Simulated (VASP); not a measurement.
# Which magnetic order does MnAs take?, part 3 of 4

Is MnAs a ferromagnet or an antiferromagnet at this level? The start is a cell from a database of measured crystal structures.

VASP 6.6.1, plane waves and PAW; the level of theory is named at each step.

Still holding for the runs below: The k-mesh is coarse for a metal.

So far, largest spin moment in the PAW sphere (μB): step 2 (magnetic order, start order fm, signs ++++, LDA, DFT+U, from parallel moments) 3.83; step 3 (magnetic order, start order AFM 1, signs +-+-) 3.75; step 4 (magnetic order, start order AFM 2, signs ++--) 3.77.

The database entry behind the starting cell differs from later determinations by our own check (0.1 to 0.3 % short, probably kX units), so it need not match the best structure at ambient conditions.

### 5. Magnetic order, start order AFM 3, signs +--+

Level of this step: LDA, DFT+U (Mn d 3 eV), spin-polarised, from moments of both signs; plane waves and PAW (As, Mn) (VASP).

INCAR

```
SYSTEM = MnAs
PREC = Accurate
ENCUT = 350
EDIFF = 1E-06
NELM = 150
ISMEAR = 0
SIGMA = 0.05
LREAL = .FALSE.
ALGO = Normal
GGA = CA
NBANDS = 38
ISPIN = 2
MAGMOM = 0 0 0 0 4 -4 -4 4
LDAU = .TRUE.
LDAUTYPE = 2
LDAUL = -1 2
LDAUU = 0 3
LDAUJ = 0 0
LDAUPRINT = 1
LASPH = .TRUE.
LMAXMIX = 4
LORBIT = 11
LWAVE = .FALSE.
LCHARG = .FALSE.
AMIX = 0.2
BMIX = 1E-04
AMIX_MAG = 0.8
BMIX_MAG = 1E-04
```

POSCAR

```
MnAs
1.0
    7.4200000000      0.0000000000      0.0000000000
   -1.8550000000      3.2129542480      0.0000000000
    0.0000000000      0.0000000000      5.6910000000
As Mn
4 4
Direct
    0.3333333334      0.3333333333      0.7500000000
    0.8333333333      0.3333333333      0.7500000000
    0.1666666666      0.6666666667      0.2500000000
    0.6666666666      0.6666666667      0.2500000000
    0.0000000000      0.0000000000      0.5000000000
    0.5000000000      0.0000000000      0.5000000000
    0.0000000000      0.0000000000      0.0000000000
    0.5000000000      0.0000000000      0.0000000000
```

KPOINTS

```
Automatic mesh
0
Gamma
5 5 3
0 0 0
```

Potentials, in the order of the species: As and Mn (LDA family, release 64).

Started as:

```
$ mpirun -np 1 vasp_std
```

What it wrote:

```text
[... set-up lines as in an earlier step ...]
 entering main loop
       N       E                     dE             d eps       ncg     rms          rms(c)
DAV:   1     0.353356264487E+03    0.35336E+03   -0.13734E+04  2744   0.953E+02
DAV:   2    -0.166304772003E+02   -0.36999E+03   -0.34965E+03  2736   0.311E+02
DAV:   3    -0.563454766754E+02   -0.39715E+02   -0.36178E+02  4124   0.122E+02
DAV:   4    -0.584624370800E+02   -0.21170E+01   -0.20640E+01  4384   0.351E+01
[...]
DAV:  14    -0.536896917857E+02   -0.19326E-04   -0.20406E-05  4468   0.733E-02    0.216E-02
DAV:  15    -0.536896930783E+02   -0.12927E-05   -0.98491E-06  3994   0.324E-02    0.724E-03
DAV:  16    -0.536896928746E+02    0.20374E-06   -0.22615E-06  2290   0.219E-02
   1 F= -.53689693E+02 E0= -.53686376E+02  d E =-.663425E-02  mag=     0.0000
```

Elapsed: 91 s, on 1 MPI rank of AMD EPYC 9R45, shared host; peak memory 0.19 GiB.

OUTCAR, selected parts (step 5):

```text
  Total       -1.3241202     -1.2983919     -0.0772384     -0.0222813      0.0000000      0.0000000
  in kB      -15.6365505    -15.3327249     -0.9121090     -0.2631206      0.0000000      0.0000000
  external PRESSURE =     -10.6271281 kB  Pullay stress =       0.0000000 kB

 POSITION                                       TOTAL-FORCE (eV/Angst)
 -----------------------------------------------------------------------------------
      1.85500      1.07098      4.26825        -0.156276     -0.090226      0.000000
      5.56500      1.07098      4.26825        -0.156276     -0.090226     -0.000000
     -0.00000      2.14197      1.42275         0.156276      0.090226      0.000000
      3.71000      2.14197      1.42275         0.156276      0.090226     -0.000000
      0.00000      0.00000      2.84550        -0.000000     -0.000000     -0.000000
      3.71000      0.00000      2.84550        -0.000000     -0.000000     -0.000000
      0.00000      0.00000      0.00000        -0.000000      0.000000     -0.000000
      3.71000      0.00000      0.00000        -0.000000      0.000000      0.000000
 -----------------------------------------------------------------------------------
    total drift:                                0.000000     -0.000000     -0.000000

  FREE ENERGIE OF THE ION-ELECTRON SYSTEM (eV)
  ---------------------------------------------------
  free  energy   TOTEN  =       -53.6896928746 eV

  energy  without entropy=      -53.6830586237  energy(sigma->0) =      -53.68637575

 magnetization (x)
# of ion       s       p       d       tot
------------------------------------------
    1        0.000   0.000   0.000   0.000
    2        0.000   0.000   0.000   0.000
    3        0.000   0.000   0.000   0.000
    4        0.000   0.000   0.000   0.000
    5        0.029   0.027   3.744   3.800
    6       -0.029  -0.027  -3.744  -3.800
    7       -0.029  -0.027  -3.744  -3.800
    8        0.029   0.027   3.744   3.800
--------------------------------------------------
tot          0.000  -0.000   0.000  -0.000

[... 2 parts as in an earlier step ...]

[... 1 further part left out ...]
[key lines of the parts left out:]
E-fermi :   5.6653
```

Spin moment in the PAW sphere by atom:

| atom | spin moment in the PAW sphere (μB) |
| --- | --- |
| As1 | 0.00 |
| As2 | 0.00 |
| As3 | 0.00 |
| As4 | 0.00 |
| Mn5 | 3.80 |
| Mn6 | -3.80 |
| Mn7 | -3.80 |
| Mn8 | 3.80 |

The largest moment at the end is 3.80 μB, and the moments of the cell sum to 0.00 μB.

### 6. Magnetic order, start order ferri 4, signs +++-

INCAR, as its differences from that of step 5:

```diff
@@ -12,3 +12,3 @@
 ISPIN = 2
-MAGMOM = 0 0 0 0 4 -4 -4 4
+MAGMOM = 0 0 0 0 4 4 4 -4
 LDAU = .TRUE.
```

POSCAR is that of step 5.

KPOINTS is that of step 5.

Started as:

```
$ mpirun -np 1 vasp_std
```

What it wrote:

```text
[... set-up lines as in an earlier step ...]
 entering main loop
       N       E                     dE             d eps       ncg     rms          rms(c)
DAV:   1     0.349220244194E+03    0.34922E+03   -0.13955E+04  3656   0.952E+02
DAV:   2    -0.174931055716E+02   -0.36671E+03   -0.34937E+03  3648   0.309E+02
DAV:   3    -0.563526440474E+02   -0.38860E+02   -0.36363E+02  5546   0.119E+02
DAV:   4    -0.583163234433E+02   -0.19637E+01   -0.19239E+01  5888   0.336E+01
[...]
DAV:  16    -0.537000984677E+02   -0.30857E-04   -0.45074E-05  6296   0.996E-02    0.337E-02
DAV:  17    -0.537001018554E+02   -0.33877E-05   -0.14499E-05  6044   0.529E-02    0.148E-02
DAV:  18    -0.537001017345E+02    0.12094E-06   -0.52477E-06  3804   0.242E-02
   1 F= -.53700102E+02 E0= -.53696855E+02  d E =-.649429E-02  mag=     7.1550
```

The job ended after 2.2 min (1 MPI rank; peak memory 0.2 GiB).

From OUTCAR (step 6):

```text
  Total       -2.0585109     -1.8928169     -0.5629538     -0.1434952     -0.0381849     -0.0661379
  in kB      -24.3089793    -22.3522971     -6.6479275     -1.6945364     -0.4509264     -0.7810233
  external PRESSURE =     -17.7697346 kB  Pullay stress =       0.0000000 kB

 POSITION                                       TOTAL-FORCE (eV/Angst)
 -----------------------------------------------------------------------------------
      1.85500      1.07098      4.26825        -0.149252     -0.086171     -0.171103
      5.56500      1.07098      4.26825         0.088436      0.051059     -0.035685
     -0.00000      2.14197      1.42275        -0.088436     -0.051059      0.035685
      3.71000      2.14197      1.42275         0.149252      0.086171      0.171103
      0.00000      0.00000      2.84550         0.000000     -0.000000      0.000000
      3.71000      0.00000      2.84550         0.000000     -0.000000      0.000000
      0.00000      0.00000      0.00000         0.000000     -0.000000      0.000000
      3.71000      0.00000      0.00000         0.000000     -0.000000      0.000000
 -----------------------------------------------------------------------------------
    total drift:                                0.000000     -0.000000      0.000000

  FREE ENERGIE OF THE ION-ELECTRON SYSTEM (eV)
  ---------------------------------------------------
  free  energy   TOTEN  =       -53.7001017345 eV

  energy  without entropy=      -53.6936074451  energy(sigma->0) =      -53.69685459

 magnetization (x)
# of ion       s       p       d       tot
------------------------------------------
    1        0.002  -0.090   0.003  -0.085
    2        0.009  -0.129   0.005  -0.115
    3        0.009  -0.129   0.005  -0.115
    4        0.002  -0.090   0.003  -0.085
    5        0.029   0.027   3.700   3.755
    6        0.037   0.031   3.719   3.787
    7        0.025   0.016   3.756   3.797
    8       -0.021  -0.034  -3.781  -3.836
--------------------------------------------------
tot          0.092  -0.400   7.411   7.103

[... 1 part as in an earlier step ...]

[... 2 further parts left out ...]
[key lines of the parts left out:]
E-fermi :   5.6292
```

Spin moment in the PAW sphere by atom:

| atom | spin moment in the PAW sphere (μB) |
| --- | --- |
| As1 | -0.09 |
| As2 | -0.12 |
| As3 | -0.12 |
| As4 | -0.09 |
| Mn5 | 3.75 |
| Mn6 | 3.79 |
| Mn7 | 3.80 |
| Mn8 | -3.84 |

The largest moment at the end is 3.84 μB, and the moments of the cell sum to 7.16 μB.

### 7. Comparing the runs

Times are for 1 MPI rank of AMD EPYC 9R45, shared host. The series side by side:

```csv
no.,start order,energy at zero smearing less the lowest (eV),"moment of the cell, from the last line of the log (μB)",time,memory (GiB)
1,fm,0,14.88,71 s,0.19
2,afm 1,0.6125,0,79 s,0.19
3,afm 2,0.5850,0,92 s,0.18
4,afm 3,0.4022,0,91 s,0.19
5,ferri 4,0.3918,7.155,2.2 min,0.2
```

### 8. No spin polarisation

This step: LDA, DFT+U (Mn d 3 eV), no spin polarisation; plane waves and PAW (As, Mn) (VASP 6.6.1).

A run without spin shows what magnetism as such gains.

INCAR, as its differences from that of step 6:

```diff
@@ -10,5 +10,3 @@
 GGA = CA
-NBANDS = 38
-ISPIN = 2
-MAGMOM = 0 0 0 0 4 4 4 -4
+NBANDS = 32
 LDAU = .TRUE.
```

POSCAR is that of step 6.

KPOINTS is that of step 6.

Started as:

```
$ mpirun -np 1 vasp_std
```

What it wrote:

```text
[... set-up lines as in an earlier step ...]
 entering main loop
       N       E                     dE             d eps       ncg     rms          rms(c)
DAV:   1     0.364007883692E+03    0.36401E+03   -0.14013E+04  1152   0.113E+03
DAV:   2    -0.606893129555E+01   -0.37008E+03   -0.35476E+03  1152   0.373E+02
DAV:   3    -0.487304766571E+02   -0.42662E+02   -0.39238E+02  2016   0.134E+02
DAV:   4    -0.512105643474E+02   -0.24801E+01   -0.22842E+01  1984   0.375E+01
DAV:   5    -0.513191870668E+02   -0.10862E+00   -0.10175E+00  1912   0.778E+00    0.232E+01
DAV:   6    -0.466471193598E+02    0.46721E+01   -0.68605E+01  1856   0.879E+01    0.111E+01
DAV:   7    -0.451978728251E+02    0.14492E+01   -0.99128E+00  1952   0.376E+01    0.540E+00
DAV:   8    -0.451480580713E+02    0.49815E-01   -0.92009E-01  1872   0.840E+00    0.266E+00
DAV:   9    -0.452342642203E+02   -0.86206E-01   -0.12427E-01  1984   0.235E+00    0.203E+00
DAV:  10    -0.453180793487E+02   -0.83815E-01   -0.49114E-02  1920   0.184E+00    0.189E+00
DAV:  11    -0.454320935730E+02   -0.11401E+00   -0.82171E-02  2112   0.205E+00    0.185E+00
DAV:  12    -0.453734670394E+02    0.58627E-01   -0.21867E+00  2104   0.112E+01    0.255E+00
DAV:  13    -0.456799381057E+02   -0.30647E+00   -0.50069E-01  2184   0.685E+00    0.538E-01
DAV:  14    -0.456331117570E+02    0.46826E-01   -0.13289E-01  1968   0.285E+00    0.849E-01
DAV:  15    -0.456730947016E+02   -0.39983E-01   -0.22738E-02  2040   0.193E+00    0.455E-01
DAV:  16    -0.456806041168E+02   -0.75094E-02   -0.61269E-02  2088   0.198E+00    0.311E-01
DAV:  17    -0.456868236665E+02   -0.62195E-02   -0.78921E-03  2008   0.103E+00    0.749E-02
DAV:  18    -0.456863953829E+02    0.42828E-03   -0.74486E-04  1928   0.365E-01    0.110E-01
DAV:  19    -0.456871399296E+02   -0.74455E-03   -0.52000E-04  2216   0.248E-01    0.447E-02
DAV:  20    -0.456871218580E+02    0.18072E-04   -0.51905E-05  1744   0.774E-02    0.416E-02
DAV:  21    -0.456871996501E+02   -0.77792E-04   -0.16679E-04  2128   0.113E-01    0.120E-02
DAV:  22    -0.456871995045E+02    0.14556E-06   -0.23739E-05  1864   0.429E-02    0.147E-02
DAV:  23    -0.456871954545E+02    0.40500E-05   -0.79417E-06  1568   0.224E-02    0.184E-02
DAV:  24    -0.456871975266E+02   -0.20721E-05   -0.97005E-07  1032   0.120E-02    0.180E-02
DAV:  25    -0.456872183703E+02   -0.20844E-04   -0.33157E-05  1912   0.469E-02    0.775E-03
DAV:  26    -0.456872239673E+02   -0.55970E-05   -0.10001E-05  1672   0.271E-02    0.724E-03
DAV:  27    -0.456872276483E+02   -0.36811E-05   -0.53545E-06  1312   0.177E-02    0.682E-03
DAV:  28    -0.456872317678E+02   -0.41195E-05   -0.23406E-05  1808   0.332E-02    0.915E-03
DAV:  29    -0.456872342966E+02   -0.25288E-05   -0.64846E-06  1376   0.219E-02    0.859E-03
DAV:  30    -0.456872358416E+02   -0.15450E-05   -0.21869E-06  1104   0.112E-02    0.804E-03
DAV:  31    -0.456872416128E+02   -0.57713E-05   -0.25377E-05  1688   0.331E-02    0.566E-03
DAV:  32    -0.456872440275E+02   -0.24147E-05   -0.18250E-05  1768   0.312E-02    0.507E-03
DAV:  33    -0.456872449832E+02   -0.95574E-06   -0.26413E-06  1152   0.156E-02
   1 F= -.45687245E+02 E0= -.45681110E+02  d E =-.122695E-01
```

Wall time 77 s (1 MPI rank); peak memory 0.15 GiB.

Parts of OUTCAR (step 8):

```text
   k-points           NKPTS =     18   k-points in BZ     NKDIM =     18   number of bands    NBANDS=     32

   NELECT =      48.0000    total number of electrons

atom =   5  type =  2  l = 2

 onsite density matrix

spin component  1

  0.5355  0.0005 -0.0007 -0.2048 -0.0007
  0.0005  0.5798  0.0002  0.0011 -0.2054
 -0.0007  0.0002  0.3597  0.0003 -0.0004
 -0.2048  0.0011  0.0003  0.5811  0.0005
 -0.0007 -0.2054 -0.0004  0.0005  0.5364

spin component  2

 occupancies and eigenvectors

  o =  0.3512  v = -0.3712  0.5802  0.0000 -0.3350  0.6430  0.0000  0.0000  0.0000  0.0000  0.0000      0.0000  0.0000  0.0000  0.0000  0.0000  0.0000  0.0000  0.0000  0.0000  0.0000
  o =  0.3512  v =  0.0000  0.0000  0.0000  0.0000  0.0000 -0.3712  0.5802  0.0000 -0.3350  0.6430      0.0000  0.0000  0.0000  0.0000  0.0000  0.0000  0.0000  0.0000  0.0000  0.0000
  o =  0.3525  v =  0.6453  0.3324  0.0514  0.5758  0.3726  0.0000  0.0000  0.0000  0.0000  0.0000      0.0000  0.0000  0.0000  0.0000  0.0000  0.0000  0.0000  0.0000  0.0000  0.0000
  o =  0.3525  v =  0.0000  0.0000  0.0000  0.0000  0.0000  0.6453  0.3324  0.0514  0.5758  0.3726      0.0000  0.0000  0.0000  0.0000  0.0000  0.0000  0.0000  0.0000  0.0000  0.0000
  o =  0.3597  v = -0.0321 -0.0179  0.9987 -0.0309 -0.0185  0.0000  0.0000  0.0000  0.0000  0.0000      0.0000  0.0000  0.0000  0.0000  0.0000  0.0000  0.0000  0.0000  0.0000  0.0000
  o =  0.3597  v =  0.0000  0.0000  0.0000  0.0000  0.0000 -0.0321 -0.0179  0.9987 -0.0309 -0.0185      0.0000  0.0000  0.0000  0.0000  0.0000  0.0000  0.0000  0.0000  0.0000  0.0000
  o =  0.7643  v =  0.0000  0.0000  0.0000  0.0000  0.0000 -0.5766  0.3730  0.0020  0.6461 -0.3329      0.0000  0.0000  0.0000  0.0000  0.0000  0.0000  0.0000  0.0000  0.0000  0.0000
  o =  0.7643  v = -0.5766  0.3730  0.0020  0.6461 -0.3329  0.0000  0.0000  0.0000  0.0000  0.0000      0.0000  0.0000  0.0000  0.0000  0.0000  0.0000  0.0000  0.0000  0.0000  0.0000
  o =  0.7647  v =  0.3350  0.6430 -0.0000 -0.3712 -0.5802  0.0000  0.0000  0.0000  0.0000  0.0000      0.0000  0.0000  0.0000  0.0000  0.0000  0.0000  0.0000  0.0000  0.0000  0.0000
  o =  0.7647  v =  0.0000  0.0000  0.0000  0.0000  0.0000  0.3350  0.6430 -0.0000 -0.3712 -0.5802      0.0000  0.0000  0.0000  0.0000  0.0000  0.0000  0.0000  0.0000  0.0000  0.0000

atom =   6  type =  2  l = 2

 onsite density matrix

spin component  1

spin component  2

 occupancies and eigenvectors

atom =   7  type =  2  l = 2

 onsite density matrix

spin component  1

  0.5355 -0.0005 -0.0007  0.2048 -0.0007
 -0.0005  0.5798 -0.0002  0.0011  0.2054
 -0.0007 -0.0002  0.3597 -0.0003 -0.0004
  0.2048  0.0011 -0.0003  0.5811 -0.0005
 -0.0007  0.2054 -0.0004 -0.0005  0.5364

spin component  2

 occupancies and eigenvectors

  o =  0.3512  v = -0.3712 -0.5802  0.0000  0.3350  0.6430  0.0000  0.0000  0.0000  0.0000  0.0000      0.0000  0.0000  0.0000  0.0000  0.0000  0.0000  0.0000  0.0000  0.0000  0.0000
  o =  0.3512  v =  0.0000  0.0000  0.0000  0.0000  0.0000 -0.3712 -0.5802  0.0000  0.3350  0.6430      0.0000  0.0000  0.0000  0.0000  0.0000  0.0000  0.0000  0.0000  0.0000  0.0000
  o =  0.3525  v =  0.6453 -0.3324  0.0514 -0.5758  0.3726  0.0000  0.0000  0.0000  0.0000  0.0000      0.0000  0.0000  0.0000  0.0000  0.0000  0.0000  0.0000  0.0000  0.0000  0.0000
  o =  0.3525  v =  0.0000  0.0000  0.0000  0.0000  0.0000  0.6453 -0.3324  0.0514 -0.5758  0.3726      0.0000  0.0000  0.0000  0.0000  0.0000  0.0000  0.0000  0.0000  0.0000  0.0000
  o =  0.3597  v = -0.0321  0.0179  0.9987  0.0309 -0.0185  0.0000  0.0000  0.0000  0.0000  0.0000      0.0000  0.0000  0.0000  0.0000  0.0000  0.0000  0.0000  0.0000  0.0000  0.0000
  o =  0.3597  v =  0.0000  0.0000  0.0000  0.0000  0.0000 -0.0321  0.0179  0.9987  0.0309 -0.0185      0.0000  0.0000  0.0000  0.0000  0.0000  0.0000  0.0000  0.0000  0.0000  0.0000
  o =  0.7643  v =  0.0000  0.0000  0.0000  0.0000  0.0000 -0.5766 -0.3730  0.0020 -0.6461 -0.3329      0.0000  0.0000  0.0000  0.0000  0.0000  0.0000  0.0000  0.0000  0.0000  0.0000
  o =  0.7643  v = -0.5766 -0.3730  0.0020 -0.6461 -0.3329  0.0000  0.0000  0.0000  0.0000  0.0000      0.0000  0.0000  0.0000  0.0000  0.0000  0.0000  0.0000  0.0000  0.0000  0.0000
  o =  0.7647  v =  0.3350 -0.6430 -0.0000  0.3712 -0.5802  0.0000  0.0000  0.0000  0.0000  0.0000      0.0000  0.0000  0.0000  0.0000  0.0000  0.0000  0.0000  0.0000  0.0000  0.0000
  o =  0.7647  v =  0.0000  0.0000  0.0000  0.0000  0.0000  0.3350 -0.6430 -0.0000  0.3712 -0.5802      0.0000  0.0000  0.0000  0.0000  0.0000  0.0000  0.0000  0.0000  0.0000  0.0000

atom =   8  type =  2  l = 2

 onsite density matrix

spin component  1

spin component  2

 occupancies and eigenvectors

 E-fermi :   4.9456

 k-point     1 :       0.0000    0.0000    0.0000
  band No.  band energies     occupation
    ...
     19       4.2821      2.00000
     20       4.4314      2.00000
     21       4.6581      2.00000
     22       4.6636      2.00000
     23       4.8996      1.80656
     24       5.0676      0.00056
     25       5.0702      0.00042
     26       5.2928      0.00000
     27       5.5782      0.00000
     28       6.0568      0.00000
    ...

 k-point     2 :       0.2000    0.0000    0.0000
  band No.  band energies     occupation
    ...
     20       4.4529      2.00000
     21       4.6398      2.00000
     22       4.8592      1.98546
     23       4.8600      1.98455
     24       4.8962      1.83741
     25       5.0731      0.00031
     26       5.2476      0.00000
     27       5.5596      0.00000
     28       5.8522      0.00000
     29       5.9896      0.00000
    ...

  Total      -20.9591256    -21.0355485    -20.2429725      0.0661842      0.0000000      0.0000000
  in kB     -247.5065584   -248.4090371   -239.0494972      0.7815695      0.0000000      0.0000000
  external PRESSURE =    -244.9883642 kB  Pullay stress =       0.0000000 kB

 POSITION                                       TOTAL-FORCE (eV/Angst)
 -----------------------------------------------------------------------------------
      1.85500      1.07098      4.26825        -0.015715     -0.009073     -0.000000
      5.56500      1.07098      4.26825        -0.015715     -0.009073     -0.000000
     -0.00000      2.14197      1.42275         0.015715      0.009073     -0.000000
      3.71000      2.14197      1.42275         0.015715      0.009073     -0.000000
      0.00000      0.00000      2.84550         0.000000      0.000000      0.000000
      3.71000      0.00000      2.84550         0.000000     -0.000000     -0.000000
      0.00000      0.00000      0.00000         0.000000      0.000000      0.000000
      3.71000      0.00000      0.00000         0.000000      0.000000      0.000000
 -----------------------------------------------------------------------------------
    total drift:                                0.000000     -0.000000     -0.000000

  FREE ENERGIE OF THE ION-ELECTRON SYSTEM (eV)
  ---------------------------------------------------
  free  energy   TOTEN  =       -45.6872449832 eV

  energy  without entropy=      -45.6749754408  energy(sigma->0) =      -45.68111021

[... 8 parts as in an earlier step ...]

[... 7 further parts left out ...]
```

This run has no spin polarisation, although Mn can carry a moment. A U on the itinerant d states of such a compound is hard to justify; it moves the bands at the Fermi level.

This step gave:

* electronic steps: 33
* free energy (TOTEN): -45.69 eV
* energy at zero smearing: -45.68 eV
* Fermi energy: 4.946 eV

Energy at zero smearing: -45.68111 eV.

### 9. Summary

This step: collinear magnetic orders, LDA, DFT+U (Mn d 3 eV); plane waves and PAW (VASP 6.6.1).

This step runs nothing: it gathers the runs above.

This step gave:

```yaml
mean_moment_in_the_lowest_run: 3.826 μB
nearest_neighbour_exchange: -1.427 meV
```

Orders, by row:

```
  order  signs  energy above the lowest (meV/magnetic atom)  total moment (μB)  mean moment on carriers (μB)  gap on the mesh (eV)  signs at the end, of the atoms given a moment
     fm   ++++                                            0              14.88                         3.826                     0                                           ++++
  afm 1   +-+-                                        153.1                  0                         3.745                     0                                           +-+-
  afm 2   ++--                                        146.2                  0                         3.765                     0                                           ++--
  afm 3   +--+                                        100.6                  0                           3.8                     0                                           +--+
ferri 4   +++-                                        97.94              7.155                         3.794                     0                                           +++-
     nm                                                2102                  0                             0                     0                                              -
```

E = E0 - sum over pairs, each once, of J e_i.e_j with unit vectors; J > 0 favours parallel moments; fitted to the orders that kept their signs. Exchange, by row:

| pair | distance in the start cell (Å) | J (meV) |
| --- | --- | --- |
| Mn-Mn | 2.85 | -1.427 |
| Mn-Mn | 3.71 | 13.43 |
| Mn-Mn | 4.68 | 12.43 |

(Continued in part 4 of 4.)

[Lines on the potential files, build, host, timing and source positions are cut from VASP's logs without a mark.]

[Logs are printed without paths, hosts, clocks, repeated set-up lines and the standing remarks that a program may print on its own settings, such as how far it seeks lower states.]

[Hosts, paths, dates, database ids (printed as entryN), source tags and the programs' standing remarks are cut or masked in the printed files.]

[Runs that stopped without an error message from VASP are left out.]

[In band tables of VASP the shares of atoms and orbitals are scaled to a sum of 1 inside the atoms' spheres.]
